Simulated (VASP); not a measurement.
**Lattice vibrations of K2CdSe2O6**

How does the lattice of K2CdSe2O6 vibrate? The start is a cell from a database of measured crystal structures.

Main program and level: VASP 6.6.1; PBEsol; plane waves and PAW (Cd, Se, K_pv, O).

Most raw output is cut from this account.

## (1) The structure

It takes space group R-3m (No. 166, trigonal). The conventional cell has a = 5.698 Å, b = 5.698 Å, c = 18.949 Å, α = 90.00°, β = 90.00°, γ = 120.00°. Cd has 6 O at 2.32 Å nearest. Nearest to Se lie 3 O at 1.69 Å. Nearest to K lie 9 O at 2.82 to 3.05 Å. Nearest to O lie 1 Se at 1.69 Å and 1 Cd at 2.32 Å and 3 K at 2.82 to 3.05 Å. Farther neighbours and most contacts between anions are not listed.

## (2) Relax the host

The later steps need the crystal at this functional's own lattice; a raised cutoff keeps the stress reliable while the cell changes.

Contents of INCAR:

```
SYSTEM = K2CdSe2O6
PREC = Normal
ENCUT = 520
EDIFF = 1E-05
NELM = 120
ISMEAR = 0
SIGMA = 0.05
LREAL = Auto
ALGO = Fast
GGA = PS
NBANDS = 48
LORBIT = 11
LWAVE = .FALSE.
LCHARG = .FALSE.
KPAR = 2
NCORE = 2
LASPH = .TRUE.
IBRION = 2
NSW = 40
ISIF = 3
EDIFFG = -0.03
POTIM = 0.4
```

Contents of POSCAR:

```
K2CdSe2O6
1.0
    2.8487500000      1.6447265794      6.3162000000
   -2.8487500000      1.6447265794      6.3162000000
    0.0000000000     -3.2894531587      6.3162000000
Cd Se K O
1 2 2 6
Direct
    0.0000000000      0.0000000000      0.0000000000
    0.3760333333      0.3760333333      0.3760333333
    0.6239666667      0.6239666667      0.6239666667
    0.1960733333      0.1960733333      0.1960733333
    0.8039266667      0.8039266667      0.8039266667
    0.2580400000      0.2580400000      0.7237400000
    0.7237400000      0.2580400000      0.2580400000
    0.2580400000      0.7237400000      0.2580400000
    0.2762600000      0.7419600000      0.7419600000
    0.7419600000      0.7419600000      0.2762600000
    0.7419600000      0.2762600000      0.7419600000
```

Contents of KPOINTS:

```
Automatic mesh
0
Gamma
3 3 3
0 0 0
```

PAW data sets: Cd, Se, K_pv and O (PBE family, release 64).

Started as:

```bash
$ mpirun -np 4 vasp_std
```

The job ended after 27 s (4 MPI ranks of Intel Xeon 6975P-C (Granite Rapids), shared host; peak memory 0.79 GiB).

The gap is read on the k-mesh alone, so it is an upper bound where the band edges lie off the mesh. The PAW data sets were made with PBE, which is usual practice but a small mismatch for other functionals. The run keeps the 12 symmetry operations of its start, so it cannot find a distortion of lower symmetry.

Relaxation path:

```csv
step,energy less that of the first step (eV),largest force (eV/Å),pressure (GPa),volume (Å³)
1,0.0000,1.4680,2.99,177.56
2,0.2039,2.5139,-4.98,183.82
3,-0.0909,0.0671,-0.19,179.68
4,-0.0909,0.0762,-0.09,179.64
5,-0.0918,0.0419,0.00,179.44
6,-0.0922,0.0251,0.05,179.24
```

```csv
"conventional cell, symmetrised",before,after,change
a (Å),5.698,5.718,+0.4 %
b (Å),5.698,5.718,+0.4 %
c (Å),18.949,18.990,+0.2 %
volume (Å³/atom),16.14,16.29,+0.9 %
```

The atoms that moved most (Å, as changes of fractional coordinates times the final cell):

```csv
atom,dx,dy,dz,length
O10,0.000,0.016,-0.005,0.017
O6,0.000,-0.016,0.005,0.017
O9,-0.014,-0.008,-0.005,0.017
O11,0.014,-0.008,-0.005,0.017
O8,-0.014,0.008,0.005,0.017
O7,0.014,0.008,0.005,0.017
Se3,0.000,0.000,0.017,0.017
Se2,0.000,0.000,-0.017,0.017
```

Final coordinates:

```
Cd Se K O
1.0
     2.85903    1.65066    6.33003
    -2.85903    1.65066    6.33003
     0.00000   -3.30133    6.33003
Cd Se K O
1 2 2 6
Direct
  0.00000 0.00000 0.00000
  0.37515 0.37515 0.37515
  0.62485 0.62485 0.62485
  0.19618 0.19618 0.19618
  0.80382 0.80382 0.80382
  0.25662 0.25662 0.72732
  0.72732 0.25662 0.25662
  0.25662 0.72732 0.25662
  0.27268 0.74338 0.74338
  0.74338 0.74338 0.27268
  0.74338 0.27268 0.74338
```

A gap read on the k-mesh alone can miss the band edges.

Numbers from this step:

* electronic steps: 44
* electrons: 74
* free energy (TOTEN): -56.6799 eV
* Fermi energy: -0.1319 eV
* pressure: 0.05011 GPa
* metallic: no
* gap on the k-mesh: 3.773 eV
* least direct gap on the k-mesh: 3.989 eV

The run ended after 6 ionic steps, 0.092 eV below its first step, once forces and stress met EDIFFG = -0.03.

## (3) Tight relaxation

Force constants are second derivatives, so residual forces and stress must first be far smaller than in an ordinary relaxation. Mesh or cutoff differ from the step before, as the input shows, which can move the cell too.

Contents of INCAR:

```
SYSTEM = K2CdSe2O6
PREC = Accurate
ENCUT = 480
EDIFF = 1E-08
NELM = 120
ISMEAR = 0
SIGMA = 0.05
LREAL = .FALSE.
ALGO = Fast
GGA = PS
NBANDS = 48
LORBIT = 11
LWAVE = .FALSE.
LCHARG = .FALSE.
KPAR = 4
LASPH = .TRUE.
IBRION = 1
NSW = 30
ISIF = 3
EDIFFG = -0.002
POTIM = 0.4
```

Contents of POSCAR:

```
K2CdSe2O6
1.0
    2.8590326979      1.6506632978      6.3300281272
   -2.8590326979      1.6506632978      6.3300281272
    0.0000000000     -3.3013265955      6.3300281272
Cd Se K O
1 2 2 6
Direct
    0.0000000000      0.0000000000      0.0000000000
    0.3751524470      0.3751524470      0.3751524470
    0.6248475530      0.6248475530      0.6248475530
    0.1961802725      0.1961802725      0.1961802725
    0.8038197275      0.8038197275      0.8038197275
    0.2566239736      0.2566239736      0.7273155794
    0.7273155794      0.2566239736      0.2566239736
    0.2566239736      0.7273155794      0.2566239736
    0.2726844206      0.7433760264      0.7433760264
    0.7433760264      0.7433760264      0.2726844206
    0.7433760264      0.2726844206      0.7433760264
```

Contents of KPOINTS:

```
Automatic mesh
0
Gamma
6 6 6
0 0 0
```

Started as:

```bash
$ mpirun -np 4 vasp_std
```

The job ended after 12 min (4 MPI ranks; peak memory 2.3 GiB).

The steps of the relaxation:

```csv
step,energy less that of the first step (eV),largest force (eV/Å),pressure (GPa),volume (Å³)
1,0.0000,0.0250,-0.19,179.24
2,-0.0005,0.0255,-0.04,178.84
3,-0.0007,0.0398,-0.09,178.75
4,-0.0007,0.0219,-0.01,178.68
5,-0.0008,0.0207,-0.01,178.64
6,-0.0010,0.0169,0.02,178.56
7,-0.0010,0.0216,-0.03,178.61
8,-0.0012,0.0103,0.01,178.52
9,-0.0012,0.0080,0.00,178.52
10,-0.0012,0.0071,-0.01,178.52
11,-0.0012,0.0067,0.01,178.51
12,-0.0013,0.0049,-0.01,178.49
13,-0.0013,0.0042,0.00,178.49
14,-0.0013,0.0041,0.00,178.49
15,-0.0013,0.0031,0.00,178.47
16,-0.0013,0.0027,0.00,178.47
17,-0.0013,0.0027,0.00,178.47
18,-0.0013,0.0024,0.00,178.47
19,-0.0013,0.0016,0.00,178.47
```

```csv
"conventional cell, symmetrised",before,after,change
a (Å),5.718,5.705,-0.2 %
b (Å),5.718,5.705,-0.2 %
c (Å),18.990,18.996,+0.0 %
volume (Å³/atom),16.29,16.22,-0.4 %
```

The atoms that moved most (Å, as changes of fractional coordinates times the final cell):

```csv
atom,dx,dy,dz,length
K4,0.000,0.000,0.013,0.013
K5,0.000,0.000,-0.013,0.013
O6,0.000,-0.003,0.005,0.006
O10,0.000,0.003,-0.005,0.006
O8,-0.003,0.002,0.005,0.006
O7,0.003,0.002,0.005,0.006
O9,-0.003,-0.002,-0.005,0.006
O11,0.003,-0.002,-0.005,0.006
```

The relaxed structure:

```xyz
11
Lattice="2.8524 1.6468 6.3319 -2.8524 1.6468 6.3319 0.0000 -3.2937 6.3319" Properties=species:S:1:pos:R:3 pbc="T T T"
Cd    0.0000    0.0000    0.0000
Se    0.0000    0.0000    7.1317
Se    0.0000    0.0000   11.8640
K     0.0000    0.0000    3.7400
K     0.0000    0.0000   15.2557
O     0.0000   -1.5537    7.8606
O     1.3455    0.7768    7.8606
O    -1.3455    0.7768    7.8606
O    -1.3455   -0.7768   11.1352
O     0.0000    1.5537   11.1352
O     1.3455   -0.7768   11.1352
```

Numbers from this step:

| Property | Result |
| --- | --- |
| electronic steps | 157 |
| free energy (TOTEN) | -56.6876 eV |
| Fermi energy | -0.1935 eV |
| pressure | -0.001508 GPa |
| gap on the k-mesh | 3.797 eV |
| least direct gap on the k-mesh | 4.014 eV |

The run ended after 19 ionic steps, 0.001 eV below its first step, once forces and stress met EDIFFG = -0.002.

## (4) Born charges and dielectric tensor

In a polar insulator long-range dipole fields split longitudinal from transverse optical modes; these two tensors supply that term.

Contents of INCAR:

```
SYSTEM = K2CdSe2O6
PREC = Accurate
ENCUT = 480
EDIFF = 1E-08
NELM = 120
ISMEAR = 0
SIGMA = 0.05
LREAL = .FALSE.
ALGO = Normal
GGA = PS
NBANDS = 48
LWAVE = .FALSE.
LCHARG = .FALSE.
KPAR = 4
LASPH = .TRUE.
LEPSILON = .TRUE.
```

Contents of POSCAR:

```
K2CdSe2O6
1.0
    2.8524278628      1.6468499945      6.3319036253
   -2.8524278628      1.6468499945      6.3319036253
    0.0000000000     -3.2936999889      6.3319036253
Cd Se K O
1 2 2 6
Direct
    0.0000000000      0.0000000000      0.0000000000
    0.3754393427      0.3754393427      0.3754393427
    0.6245606573      0.6245606573      0.6245606573
    0.1968853602      0.1968853602      0.1968853602
    0.8031146398      0.8031146398      0.8031146398
    0.2565715029      0.2565715029      0.7282770414
    0.7282770414      0.2565715029      0.2565715029
    0.2565715029      0.7282770414      0.2565715029
    0.2717229586      0.7434284971      0.7434284971
    0.7434284971      0.7434284971      0.2717229586
    0.7434284971      0.2717229586      0.7434284971
```

KPOINTS is that of step 3.

Started as:

```bash
$ mpirun -np 4 vasp_std
```

It took 14 min on 4 MPI ranks; peak memory 5.5 GiB; 56 min of CPU time.

Energies printed during the response cycles are not total energies of the cell.

This step gave:

```
Fermi energy : -0.1929 eV
pressure     : -0.01847 GPa
```

Electronic dielectric tensor with local fields:

```
3.49 0.00 0.00
0.00 3.49 0.00
0.00 0.00 2.74
```

Born effective charge (e), principal values of the symmetric part by kind of site:

```csv
atom,atoms with these values,low,middle,high,mean
Cd1,1,1.76,2.88,2.88,2.51
Se2,2,0.89,3.00,3.00,2.30
K4,2,1.24,1.24,1.42,1.30
O6,6,-2.78,-1.06,-1.01,-1.62
```

In full for O6:

```
-1.06  0.00  0.00
 0.00 -2.73  0.57
 0.00  0.01 -1.06
```

## (5) Force constants in the supercell

System of this step: K2CdSe2O6. The cell holds 44 atoms: 4 Cd, 8 Se, 8 K and 24 O. Its edges and angles: a = 9.137 Å, b = 9.137 Å, c = 9.137 Å, α = 77.3°, β = 77.3°, γ = 77.3°. It derives from K2CdSe2O6.

Each independent atom is moved by 0.015 Å both ways; the forces give the force constants out to half the supercell.

Contents of INCAR:

```
SYSTEM = K2CdSe2O6
PREC = Accurate
ENCUT = 480
EDIFF = 1E-07
NELM = 120
ISMEAR = 0
SIGMA = 0.05
LREAL = Auto
ALGO = Fast
GGA = PS
NBANDS = 180
LWAVE = .FALSE.
LCHARG = .FALSE.
KPAR = 4
LASPH = .TRUE.
IBRION = 6
NSW = 1
NFREE = 2
POTIM = 0.015
ISIF = 0
ADDGRID = .TRUE.
```

Contents of POSCAR:

```
K2CdSe2O6
1.0
   -5.7048557256     -3.2936999889      6.3319036253
    5.7048557256     -3.2936999889      6.3319036253
    0.0000000000      6.5873999779      6.3319036253
Cd Se K O
4 8 8 24
Direct
    0.0000000000      0.0000000000      0.0000000000
    0.5000000000      0.5000000000      0.0000000000
    0.5000000000      0.0000000000      0.5000000000
    0.0000000000      0.5000000000      0.5000000000
    0.3754393427      0.3754393427      0.3754393427
    0.8754393427      0.8754393427      0.3754393427
    0.8754393427      0.3754393427      0.8754393427
    0.3754393427      0.8754393427      0.8754393427
    0.6245606573      0.6245606573      0.6245606573
    0.1245606573      0.1245606573      0.6245606573
    0.1245606573      0.6245606573      0.1245606573
    0.6245606573      0.1245606573      0.1245606573
    0.1968853602      0.1968853602      0.1968853602
    0.6968853602      0.6968853602      0.1968853602
    0.6968853602      0.1968853602      0.6968853602
    0.1968853602      0.6968853602      0.6968853602
    0.8031146398      0.8031146398      0.8031146398
    0.3031146398      0.3031146398      0.8031146398
    0.3031146398      0.8031146398      0.3031146398
    0.8031146398      0.3031146398      0.3031146398
    0.4924242722      0.4924242722      0.2565715029
    0.9924242722      0.9924242721      0.2565715029
    0.9924242722      0.4924242722      0.7565715029
    0.4924242722      0.9924242722      0.7565715029
    0.2565715029      0.4924242722      0.4924242721
    0.7565715029      0.9924242722      0.4924242722
    0.7565715029      0.4924242722      0.9924242721
    0.2565715029      0.9924242721      0.9924242722
    0.4924242722      0.2565715029      0.4924242721
    0.9924242721      0.7565715029      0.4924242722
    0.9924242722      0.2565715029      0.9924242721
    0.4924242722      0.7565715029      0.9924242722
    0.7434284971      0.5075757278      0.5075757278
    0.2434284971      0.0075757279      0.5075757278
    0.2434284971      0.5075757278      0.0075757278
    0.7434284971      0.0075757278      0.0075757278
    0.5075757279      0.5075757278      0.7434284971
    0.0075757279      0.0075757278      0.7434284971
    0.0075757278      0.5075757278      0.2434284971
    0.5075757278      0.0075757279      0.2434284971
    0.5075757279      0.7434284971      0.5075757278
    0.0075757279      0.2434284971      0.5075757278
    0.0075757278      0.7434284971      0.0075757278
    0.5075757278      0.2434284971      0.0075757278
```

Contents of KPOINTS:

```
Automatic mesh
0
Gamma
2 2 2
0 0 0
```

Started as:

```bash
$ mpirun -np 4 vasp_std
```

Elapsed: 40 min, on 4 MPI ranks; peak memory 7.5 GiB; 2.5 h of CPU time.

The last energy, forces, stress and levels in OUTCAR belong to the last displaced cell, not to the cell of POSCAR.

This step gave:

```
electrons          : 296
lowest frequency   : -45.49 cm⁻¹
highest frequency  : 805.0 cm⁻¹
dynamically stable : no
```

With the long-range dipole term. The phonon branches at the labelled points (cm⁻¹):

```csv
point,branch 1,branch 2,branch 3,branch 4,branch 30,branch 31,branch 32,branch 33
Γ,-45,0,0,0,710,788,798,799
0.47 of the way,12,26,29,71,713,789,792,802
L,22,26,58,69,741,776,793,805
0.53 of the way,57,61,72,73,745,779,789,801
B1,63,70,80,87,751,780,786,794
jump to B,63,70,80,87,751,780,786,794
0.47 of the way,51,64,65,66,730,750,796,797
Z,-34,41,57,57,706,706,800,803
0.53 of the way,-41,35,35,47,708,708,799,801
Γ,-45,0,0,0,710,710,799,800
0.47 of the way,23,40,53,69,721,788,793,803
X,63,68,85,86,751,782,785,795
jump to Q,63,68,85,86,751,782,785,795
0.47 of the way,65,65,68,78,752,781,788,790
F,45,58,68,77,753,779,788,792
0.53 of the way,44,56,68,76,752,777,787,795
P1,42,52,69,75,748,774,787,798
0.47 of the way,40,51,66,70,723,743,796,799
Z,-34,41,57,57,706,706,800,803
jump to L,22,26,58,69,741,776,793,805
0.47 of the way,29,36,63,69,743,777,790,803
P,42,52,69,75,748,774,787,798
```

The phonon density of states has structure finer than the step of the table below, so its rows give means over 25 cm⁻¹, whole bins alone (the curve runs from -72.2 to 831 cm⁻¹). Peaks (cm⁻¹: height): 69.2: 0.148, 103.9: 0.198, 117.3: 0.204, 152.0: 0.158, 345.4: 0.129, 711.0: 0.134, 797.8: 0.124.

The phonon density of states by frequency; means over each step:

```csv
frequency (cm⁻¹),phonon density of states (states/cm⁻¹/cell)
-50,5.9e-4
-25,0.00267
0,0.00189
25,0.0216
50,0.0697
75,0.135
100,0.170
125,0.164
150,0.111
175,0.0109
200,0.0467
225,0.0659
250,0.0410
275,1.6e-4
300,8.4e-7
325,0.0529
350,0.0908
375,0.0163
400,0
425,0.00253
450,0.0521
475,0.0253
500,0
525,0
550,0
575,0
600,0
625,0
650,0
675,2.9e-6
700,0.0702
725,0.0334
750,0.0239
775,0.0386
800,0.0740
```

## (6) What came out

- highest frequency: 805 cm⁻¹
- lowest frequency: -45.5 cm⁻¹

**Reading.** The spectrum reaches 805 cm⁻¹, and its lowest point lies at -45 cm⁻¹. Imaginary modes (printed as negative) make the structure unstable in the harmonic picture at these settings. Where their wave vectors fit the supercell they are computed directly; elsewhere they may come from the interpolation. Frequencies between the wave vectors that fit the supercell are interpolated.

[Lines on the potential files, build, host, timing and source positions are cut from VASP's logs without a mark.]

[Logs are printed without paths, hosts, clocks, repeated set-up lines and the standing remarks that a program may print on its own settings, such as how far it seeks lower states.]

[Hosts, paths, dates, database ids (printed as entryN), source tags and the programs' standing remarks are cut or masked in the printed files.]

[Runs that stopped without an error message from VASP are left out.]
